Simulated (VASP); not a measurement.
# SmCu (Pm-3m) in VASP: notebook, part 9 of 19

VASP 6.6.1. The steps go on from the part before.

## (98) Equation of state, PBE, collinear spin, ferromagnetic start, 21.18 Å³/atom

File INCAR:

```
SYSTEM = SmCu
ADDGRID  = .False.      
ALGO     = Normal         ! electronic algorithm
EDIFF    = 1E-6           ! SCF threshold, eV
ENCUT    = 460            ! plane-wave cutoff, eV
GGA      = PE             ! functional
ISIF     = 2              ! what is computed and relaxed
ISMEAR   = 1              ! smearing method
ISPIN    = 2              ! spin polarisation
LASPH    = .True.         ! aspherical terms in the spheres
LCHARG   = .False.        ! write CHGCAR
LMAXMIX  = 6              ! l up to which the mixer works
LORBIT   = 11             ! projections on sites
LREAL    = .False.        ! projectors in reciprocal space
LWAVE    = .False.        ! write WAVECAR
MAGMOM   = 5 0.6          ! initial moments
NELM     = 100            ! most SCF steps
PREC     = Accurate       ! precision mode
SIGMA    = 0.02           ! smearing width, eV
```

File KPOINTS:

```
k-points
0
Gamma
  9 9 9
  0 0 0
```

File POSCAR:

```
SmCu
1.0
    3.4860015387      0.0000000000      0.0000000000
    0.0000000000      3.4860015387      0.0000000000
    0.0000000000      0.0000000000      3.4860015387
Sm Cu
1 1
Direct
    0.5000000000      0.5000000000      0.5000000000
    0.0000000000      0.0000000000      0.0000000000
```

On the command line:

```
$ cat potpaw_PBE.64/Sm_3/POTCAR potpaw_PBE.64/Cu_pv/POTCAR > POTCAR
$ mpirun -np 1 vasp_std > vasp.out
```

Wall time 66 s (1 thread of AMD EPYC 7R43 (Zen 3), shared host); peak memory 0.14 GiB.

These settings aren't checked as converged: the numbers below hold their error.

What came out:

| Property | Result |
| --- | --- |
| Free energy | -8.7565 eV |
| Pressure | 3.5 GPa |
| Band gap on the k mesh | none (metal or under the smearing width) |
| Net moment | -0.07 μB per cell |
| Site moments | Sm -0.03; Cu -0.01 μB |
| Valence electrons inside the program's atomic spheres | Sm 9.10; Cu 15.34 |

Caveat: the cutoff is under 1.25 times the usual one of these potentials, so pressure, stress and relaxed cells hold a basis-set (Pulay) error; the magnetic or orbital state may not be the lowest; spin-orbit coupling is left out, which moves the levels of the heavy elements; the 4f electrons are frozen in the core as for a trivalent ion, so they carry no moment and show no levels.

## (99) Equation of state, PBE, collinear spin, ferromagnetic start, 22.49 Å³/atom

INCAR is that of step 98.

KPOINTS is that of step 98.

File POSCAR:

```
SmCu
1.0
    3.5564447913      0.0000000000      0.0000000000
    0.0000000000      3.5564447913      0.0000000000
    0.0000000000      0.0000000000      3.5564447913
Sm Cu
1 1
Direct
    0.5000000000      0.5000000000      0.5000000000
    0.0000000000      0.0000000000      0.0000000000
```

Potentials or basis: VASP PAW PBE potentials, release 64 (Sm_3, Cu_pv), 4f in core.

On the command line:

```
$ cat potpaw_PBE.64/Sm_3/POTCAR potpaw_PBE.64/Cu_pv/POTCAR > POTCAR
$ mpirun -np 1 vasp_std > vasp.out
```

It took 92 s on 1 thread of AMD EPYC 7R43 (Zen 3), shared host; peak memory 0.16 GiB.

The run converged, but some of its settings lie outside the range that counts as converged, so its numbers aren't taken as properties of the crystal.

Results:

```yaml
Free_energy: -8.7821 eV
Pressure: -0.6 GPa
Band_gap_on_the_k_mesh: none (metal or under the smearing width)
Net_moment: 0.00 μB per cell
Valence_electrons_inside_the_program's_atomic_spheres: Sm 9.03; Cu 15.32
```

Caveat: the cutoff is under 1.25 times the usual one of these potentials, so pressure, stress and relaxed cells hold a basis-set (Pulay) error; the magnetic or orbital state may not be the lowest; spin-orbit coupling is left out, which moves the levels of the heavy elements; the 4f electrons are frozen in the core as for a trivalent ion, so they carry no moment and show no levels.

## (100) Equation of state, PBE, collinear spin, ferromagnetic start, 21.18 Å³/atom

Changes to INCAR since step 99:

```diff
@@ -7,3 +7,3 @@
 ISIF     = 2              ! what is computed and relaxed
-ISMEAR   = 1              ! smearing method
+ISMEAR   = -5             ! smearing method
 ISPIN    = 2              ! spin polarisation
@@ -18,2 +18,2 @@
 PREC     = Accurate       ! precision mode
-SIGMA    = 0.02           ! smearing width, eV
+SIGMA    = 0.15           ! smearing width, eV
```

KPOINTS is that of step 99.

File POSCAR:

```
SmCu
1.0
    3.4860015387      0.0000000000      0.0000000000
    0.0000000000      3.4860015387      0.0000000000
    0.0000000000      0.0000000000      3.4860015387
Sm Cu
1 1
Direct
    0.5000000000      0.5000000000      0.5000000000
    0.0000000000      0.0000000000      0.0000000000
```

On the command line:

```
$ cat potpaw_PBE.64/Sm_3/POTCAR potpaw_PBE.64/Cu_pv/POTCAR > POTCAR
$ mpirun -np 1 vasp_std > vasp.out
```

It took 54 s on 1 thread of AMD EPYC 7R43 (Zen 3), shared host; peak memory 0.14 GiB.

The run converged, but some of its settings lie outside the range that counts as converged, so its numbers aren't taken as properties of the crystal.

Results:

```yaml
Free_energy: -8.7502 eV
Pressure: 3.9 GPa
Band_gap_on_the_k_mesh: none (metal or under the smearing width)
Net_moment: 0.00 μB per cell
Valence_electrons_inside_the_program's_atomic_spheres: Sm 9.10; Cu 15.34
```

Caveat: the cutoff is under 1.25 times the usual one of these potentials, so pressure, stress and relaxed cells hold a basis-set (Pulay) error; the magnetic or orbital state may not be the lowest; spin-orbit coupling is left out, which moves the levels of the heavy elements; the 4f electrons are frozen in the core as for a trivalent ion, so they carry no moment and show no levels; tetrahedron occupations give inexact forces and stress in metals.

## (101) Equation of state, PBE, collinear spin, ferromagnetic start, 22.49 Å³/atom

INCAR is that of step 100.

KPOINTS is that of step 100.

File POSCAR:

```
SmCu
1.0
    3.5564447913      0.0000000000      0.0000000000
    0.0000000000      3.5564447913      0.0000000000
    0.0000000000      0.0000000000      3.5564447913
Sm Cu
1 1
Direct
    0.5000000000      0.5000000000      0.5000000000
    0.0000000000      0.0000000000      0.0000000000
```

On the command line:

```
$ cat potpaw_PBE.64/Sm_3/POTCAR potpaw_PBE.64/Cu_pv/POTCAR > POTCAR
$ mpirun -np 1 vasp_std > vasp.out
```

It took 97 s on 1 thread of AMD EPYC 7R43 (Zen 3), shared host; peak memory 0.16 GiB.

These settings aren't checked as converged: the numbers below hold their error.

Results:

```
Free energy                                           : -8.7764 eV
Pressure                                              : -0.4 GPa
Band gap on the k mesh                                : none (metal or under the smearing width)
Net moment                                            : 0.00 μB per cell
Valence electrons inside the program's atomic spheres : Sm 9.03; Cu 15.32
```

Caveat: the cutoff is under 1.25 times the usual one of these potentials, so pressure, stress and relaxed cells hold a basis-set (Pulay) error; the magnetic or orbital state may not be the lowest; spin-orbit coupling is left out, which moves the levels of the heavy elements; the 4f electrons are frozen in the core as for a trivalent ion, so they carry no moment and show no levels; tetrahedron occupations give inexact forces and stress in metals.

## (102) Equation of state, PBE, collinear spin, ferromagnetic start, 21.18 Å³/atom

Changes to INCAR since step 101:

```diff
@@ -7,3 +7,3 @@
 ISIF     = 2              ! what is computed and relaxed
-ISMEAR   = -5             ! smearing method
+ISMEAR   = 0              ! smearing method
 ISPIN    = 2              ! spin polarisation
```

KPOINTS is that of step 101.

File POSCAR:

```
SmCu
1.0
    3.4860015387      0.0000000000      0.0000000000
    0.0000000000      3.4860015387      0.0000000000
    0.0000000000      0.0000000000      3.4860015387
Sm Cu
1 1
Direct
    0.5000000000      0.5000000000      0.5000000000
    0.0000000000      0.0000000000      0.0000000000
```

Potentials or basis: VASP PAW PBE potentials, release 64 (Sm_3, Cu_pv), 4f in core.

On the command line:

```
$ cat potpaw_PBE.64/Sm_3/POTCAR potpaw_PBE.64/Cu_pv/POTCAR > POTCAR
$ mpirun -np 1 vasp_std > vasp.out
```

It took 57 s on 1 thread of AMD EPYC 7R43 (Zen 3), shared host; peak memory 0.14 GiB.

These settings aren't checked as converged: the numbers below hold their error.

Results:

```
Free energy                                           : -8.7649 eV
Pressure                                              : 3.6 GPa
Band gap on the k mesh                                : none (metal or under the smearing width)
Net moment                                            : 0.00 μB per cell
Valence electrons inside the program's atomic spheres : Sm 9.10; Cu 15.34
```

Caveat: the cutoff is under 1.25 times the usual one of these potentials, so pressure, stress and relaxed cells hold a basis-set (Pulay) error; the magnetic or orbital state may not be the lowest; spin-orbit coupling is left out, which moves the levels of the heavy elements; the 4f electrons are frozen in the core as for a trivalent ion, so they carry no moment and show no levels.

## (103) Equation of state, PBE, collinear spin, ferromagnetic start, 22.49 Å³/atom

INCAR is that of step 102.

KPOINTS is that of step 102.

File POSCAR:

```
SmCu
1.0
    3.5564447913      0.0000000000      0.0000000000
    0.0000000000      3.5564447913      0.0000000000
    0.0000000000      0.0000000000      3.5564447913
Sm Cu
1 1
Direct
    0.5000000000      0.5000000000      0.5000000000
    0.0000000000      0.0000000000      0.0000000000
```

On the command line:

```
$ cat potpaw_PBE.64/Sm_3/POTCAR potpaw_PBE.64/Cu_pv/POTCAR > POTCAR
$ mpirun -np 1 vasp_std > vasp.out
```

Wall time 89 s (1 thread of AMD EPYC 7R43 (Zen 3), shared host); peak memory 0.16 GiB.

The run converged, but some of its settings lie outside the range that counts as converged, so its numbers aren't taken as properties of the crystal.

What came out:

```yaml
Free_energy: -8.7894 eV
Pressure: -0.6 GPa
Band_gap_on_the_k_mesh: none (metal or under the smearing width)
Net_moment: 0.00 μB per cell
Valence_electrons_inside_the_program's_atomic_spheres: Sm 9.03; Cu 15.32
```

Caveat: the cutoff is under 1.25 times the usual one of these potentials, so pressure, stress and relaxed cells hold a basis-set (Pulay) error; the magnetic or orbital state may not be the lowest; spin-orbit coupling is left out, which moves the levels of the heavy elements; the 4f electrons are frozen in the core as for a trivalent ion, so they carry no moment and show no levels.

## (104) Equation of state, PBE, collinear spin, ferromagnetic start, 21.18 Å³/atom

Changes to INCAR since step 103:

```diff
@@ -7,3 +7,3 @@
 ISIF     = 2              ! what is computed and relaxed
-ISMEAR   = 0              ! smearing method
+ISMEAR   = -1             ! smearing method
 ISPIN    = 2              ! spin polarisation
```

KPOINTS is that of step 103.

File POSCAR:

```
SmCu
1.0
    3.4860015387      0.0000000000      0.0000000000
    0.0000000000      3.4860015387      0.0000000000
    0.0000000000      0.0000000000      3.4860015387
Sm Cu
1 1
Direct
    0.5000000000      0.5000000000      0.5000000000
    0.0000000000      0.0000000000      0.0000000000
```

On the command line:

```
$ cat potpaw_PBE.64/Sm_3/POTCAR potpaw_PBE.64/Cu_pv/POTCAR > POTCAR
$ mpirun -np 1 vasp_std > vasp.out
```

Wall time 51 s (1 thread of AMD EPYC 7R43 (Zen 3), shared host); peak memory 0.14 GiB.

The run converged, but some of its settings lie outside the range that counts as converged, so its numbers aren't taken as properties of the crystal.

Results:

| Property | Result |
| --- | --- |
| Free energy | -8.8077 eV |
| Pressure | 3.7 GPa |
| Band gap on the k mesh | none (metal or under the smearing width) |
| Net moment | 0.00 μB per cell |
| Valence electrons inside the program's atomic spheres | Sm 9.11; Cu 15.34 |

Caveat: the cutoff is under 1.25 times the usual one of these potentials, so pressure, stress and relaxed cells hold a basis-set (Pulay) error; the magnetic or orbital state may not be the lowest; spin-orbit coupling is left out, which moves the levels of the heavy elements; the 4f electrons are frozen in the core as for a trivalent ion, so they carry no moment and show no levels.

## (105) Equation of state, PBE, collinear spin, ferromagnetic start, 22.49 Å³/atom

INCAR is that of step 104.

KPOINTS is that of step 104.

File POSCAR:

```
SmCu
1.0
    3.5564447913      0.0000000000      0.0000000000
    0.0000000000      3.5564447913      0.0000000000
    0.0000000000      0.0000000000      3.5564447913
Sm Cu
1 1
Direct
    0.5000000000      0.5000000000      0.5000000000
    0.0000000000      0.0000000000      0.0000000000
```

Potentials or basis: VASP PAW PBE potentials, release 64 (Sm_3, Cu_pv), 4f in core.

On the command line:

```
$ cat potpaw_PBE.64/Sm_3/POTCAR potpaw_PBE.64/Cu_pv/POTCAR > POTCAR
$ mpirun -np 1 vasp_std > vasp.out
```

Run time: 77 s. Hardware: 1 thread of AMD EPYC 7R43 (Zen 3), shared host; peak memory 0.16 GiB.

These settings aren't checked as converged: the numbers below hold their error.

What came out:

```
Free energy                                           : -8.8338 eV
Pressure                                              : -0.5 GPa
Band gap on the k mesh                                : none (metal or under the smearing width)
Net moment                                            : 0.00 μB per cell
Valence electrons inside the program's atomic spheres : Sm 9.03; Cu 15.32
```

Caveat: the cutoff is under 1.25 times the usual one of these potentials, so pressure, stress and relaxed cells hold a basis-set (Pulay) error; the magnetic or orbital state may not be the lowest; spin-orbit coupling is left out, which moves the levels of the heavy elements; the 4f electrons are frozen in the core as for a trivalent ion, so they carry no moment and show no levels.

## (106) Equation of state, PBE, collinear spin, ferromagnetic start, 21.18 Å³/atom

Changes to INCAR since step 105:

```diff
@@ -4,6 +4,6 @@
 EDIFF    = 1E-6           ! SCF threshold, eV
-ENCUT    = 460            ! plane-wave cutoff, eV
+ENCUT    = 520            ! plane-wave cutoff, eV
 GGA      = PE             ! functional
 ISIF     = 2              ! what is computed and relaxed
-ISMEAR   = -1             ! smearing method
+ISMEAR   = 1              ! smearing method
 ISPIN    = 2              ! spin polarisation
```

KPOINTS is that of step 105.

File POSCAR:

```
SmCu
1.0
    3.4860015387      0.0000000000      0.0000000000
    0.0000000000      3.4860015387      0.0000000000
    0.0000000000      0.0000000000      3.4860015387
Sm Cu
1 1
Direct
    0.5000000000      0.5000000000      0.5000000000
    0.0000000000      0.0000000000      0.0000000000
```

On the command line:

```
$ cat potpaw_PBE.64/Sm_3/POTCAR potpaw_PBE.64/Cu_pv/POTCAR > POTCAR
$ mpirun -np 1 vasp_std > vasp.out
```

Run time: 82 s. Hardware: 1 thread of AMD EPYC 7R43 (Zen 3), shared host; peak memory 0.17 GiB.

The run converged, but some of its settings lie outside the range that counts as converged, so its numbers aren't taken as properties of the crystal.

Results:

* Free energy: -8.7504 eV
* Pressure: 3.2 GPa
* Band gap on the k mesh: none (metal or under the smearing width)
* Net moment: 0.00 μB per cell
* Valence electrons inside the program's atomic spheres: Sm 9.10; Cu 15.35

Caveat: the magnetic or orbital state may not be the lowest; spin-orbit coupling is left out, which moves the levels of the heavy elements; the 4f electrons are frozen in the core as for a trivalent ion, so they carry no moment and show no levels.

## (107) Equation of state, PBE, collinear spin, ferromagnetic start, 22.49 Å³/atom

INCAR is that of step 106.

KPOINTS is that of step 106.

File POSCAR:

```
SmCu
1.0
    3.5564447913      0.0000000000      0.0000000000
    0.0000000000      3.5564447913      0.0000000000
    0.0000000000      0.0000000000      3.5564447913
Sm Cu
1 1
Direct
    0.5000000000      0.5000000000      0.5000000000
    0.0000000000      0.0000000000      0.0000000000
```

On the command line:

```
$ cat potpaw_PBE.64/Sm_3/POTCAR potpaw_PBE.64/Cu_pv/POTCAR > POTCAR
$ mpirun -np 1 vasp_std > vasp.out
```

Run time: 87 s. Hardware: 1 thread of AMD EPYC 7R43 (Zen 3), shared host; peak memory 0.17 GiB.

These settings aren't checked as converged: the numbers below hold their error.

Results:

- Free energy: -8.7751 eV
- Pressure: -1.0 GPa
- Band gap on the k mesh: none (metal or under the smearing width)
- Net moment: 0.00 μB per cell
- Valence electrons inside the program's atomic spheres: Sm 9.03; Cu 15.33

Caveat: the magnetic or orbital state may not be the lowest; spin-orbit coupling is left out, which moves the levels of the heavy elements; the 4f electrons are frozen in the core as for a trivalent ion, so they carry no moment and show no levels.

## (108) Equation of state, PBE, collinear spin, ferromagnetic start, 21.18 Å³/atom

Changes to INCAR since step 107:

```diff
@@ -17,3 +17,3 @@
 NELM     = 100            ! most SCF steps
-PREC     = Accurate       ! precision mode
+PREC     = Low            ! precision mode
 SIGMA    = 0.15           ! smearing width, eV
```

KPOINTS is that of step 107.

File POSCAR:

```
SmCu
1.0
    3.4860015387      0.0000000000      0.0000000000
    0.0000000000      3.4860015387      0.0000000000
    0.0000000000      0.0000000000      3.4860015387
Sm Cu
1 1
Direct
    0.5000000000      0.5000000000      0.5000000000
    0.0000000000      0.0000000000      0.0000000000
```

Potentials or basis: VASP PAW PBE potentials, release 64 (Sm_3, Cu_pv), 4f in core.

On the command line:

```
$ cat potpaw_PBE.64/Sm_3/POTCAR potpaw_PBE.64/Cu_pv/POTCAR > POTCAR
$ mpirun -np 1 vasp_std > vasp.out
```

Run time: 41 s. Hardware: 1 thread of AMD EPYC 7R43 (Zen 3), shared host; peak memory 0.11 GiB.

The run converged, but some of its settings lie outside the range that counts as converged, so its numbers aren't taken as properties of the crystal.

What came out:

```yaml
Free_energy: -8.7530 eV
Pressure: 3.1 GPa
Band_gap_on_the_k_mesh: none (metal or under the smearing width)
Net_moment: 0.00 μB per cell
Valence_electrons_inside_the_program's_atomic_spheres: Sm 9.10; Cu 15.35
```

Caveat: the magnetic or orbital state may not be the lowest; spin-orbit coupling is left out, which moves the levels of the heavy elements; the 4f electrons are frozen in the core as for a trivalent ion, so they carry no moment and show no levels.

## (109) Equation of state, PBE, collinear spin, ferromagnetic start, 22.49 Å³/atom

INCAR is that of step 108.

KPOINTS is that of step 108.

File POSCAR:

```
SmCu
1.0
    3.5564447913      0.0000000000      0.0000000000
    0.0000000000      3.5564447913      0.0000000000
    0.0000000000      0.0000000000      3.5564447913
Sm Cu
1 1
Direct
    0.5000000000      0.5000000000      0.5000000000
    0.0000000000      0.0000000000      0.0000000000
```

On the command line:

```
$ cat potpaw_PBE.64/Sm_3/POTCAR potpaw_PBE.64/Cu_pv/POTCAR > POTCAR
$ mpirun -np 1 vasp_std > vasp.out
```

Wall time 36 s (1 thread of AMD EPYC 7R43 (Zen 3), shared host); peak memory 0.12 GiB.

The run converged, but some of its settings lie outside the range that counts as converged, so its numbers aren't taken as properties of the crystal.

Results:

```yaml
Free_energy: -8.7788 eV
Pressure: -0.7 GPa
Band_gap_on_the_k_mesh: none (metal or under the smearing width)
Net_moment: 0.00 μB per cell
Valence_electrons_inside_the_program's_atomic_spheres: Sm 9.03; Cu 15.33
```

Caveat: the magnetic or orbital state may not be the lowest; spin-orbit coupling is left out, which moves the levels of the heavy elements; the 4f electrons are frozen in the core as for a trivalent ion, so they carry no moment and show no levels.

## (110) Equation of state, PBE, collinear spin, ferromagnetic start, 21.18 Å³/atom

Changes to INCAR since step 109:

```diff
@@ -17,3 +17,3 @@
 NELM     = 100            ! most SCF steps
-PREC     = Low            ! precision mode
+PREC     = Normal         ! precision mode
 SIGMA    = 0.15           ! smearing width, eV
```

KPOINTS is that of step 109.

File POSCAR:

```
SmCu
1.0
    3.4860015387      0.0000000000      0.0000000000
    0.0000000000      3.4860015387      0.0000000000
    0.0000000000      0.0000000000      3.4860015387
Sm Cu
1 1
Direct
    0.5000000000      0.5000000000      0.5000000000
    0.0000000000      0.0000000000      0.0000000000
```

On the command line:

```
$ cat potpaw_PBE.64/Sm_3/POTCAR potpaw_PBE.64/Cu_pv/POTCAR > POTCAR
$ mpirun -np 1 vasp_std > vasp.out
```

It took 42 s on 1 thread of AMD EPYC 7R43 (Zen 3), shared host; peak memory 0.13 GiB.

These settings aren't checked as converged: the numbers below hold their error.

What came out:

| Item | Value |
| --- | --- |
| Free energy | -8.7510 eV |
| Pressure | 3.3 GPa |
| Band gap on the k mesh | none (metal or under the smearing width) |
| Net moment | 0.00 μB per cell |
| Valence electrons inside the program's atomic spheres | Sm 9.10; Cu 15.35 |

Caveat: the magnetic or orbital state may not be the lowest; spin-orbit coupling is left out, which moves the levels of the heavy elements; the 4f electrons are frozen in the core as for a trivalent ion, so they carry no moment and show no levels.

(Continued in part 10 of 19.)
